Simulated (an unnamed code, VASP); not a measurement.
One calculation of CsMg3, two programs

```xyz
4
Lattice="3.7526 0.0000 0.0000 0.0000 4.9008 0.0000 0.0000 0.0000 8.4345" Properties=species:S:1:pos:R:3 pbc="T T T"
Cs    1.8763    0.0000    1.1605
Mg    1.8763    2.4504    6.3178
Mg    0.0000    2.4504    3.7886
Mg    0.0000    0.0000    5.6021
```

The cell comes from a database or a generator and needn't be the stable form of this composition.

Alike in both runs: task relaxation of cell and atoms; functional PBE; k mesh 5 × 5 × 3; occupations fermi-dirac, width 0.05 eV; no spin polarisation.

|  | VASP | unnamed code |
| --- | --- | --- |
| version | VASP 6.6.1 | unnamed code |
| potentials or method | VASP PAW PBE potentials, release 64 (Cs_sv, Mg) | unnamed-code PAW |
| plane-wave cutoff (eV) | 600 | 420 |
| valence electrons in the cell | 15 | 39 |

|  | VASP | unnamed code | unnamed code less VASP |
| --- | --- | --- | --- |
| gap on the k mesh at the Fermi level, each at its own relaxed structure (eV) | none | none | - |
| relaxed volume (Å³/atom) | 37.89 | 37.98 | +0.089 |
| relaxed cell length with the largest relative difference (Å) | 3.642 | 3.646 | +0.0035 |
| energy change over the relaxation (meV/atom) | -8 | -8 | -0.1 |

A gap of «none» marks a metal or a gap that the smearing closes. The two sets of potentials don't hold the same shells in valence.

Caveats: the plane-wave basis is chosen anew once the cell has moved, so the energies of steps on either side of that aren't comparable (unnamed code). Spin-orbit coupling is left out, which matters for the levels of Cs.

Time and hardware:

- unnamed code: 42 s of wall time on 2 threads of an Arm Neoverse V1, started by `dft run input.yaml --threads 2 --pin off --max-ram 5632MiB --backend cpu --events-out ev --progress --plain --runs-dir out`.

Each run was timed once on a shared host, so it is rough. The unnamed code's time covers its whole relaxation, of 10 steps. The unnamed code was a development build.
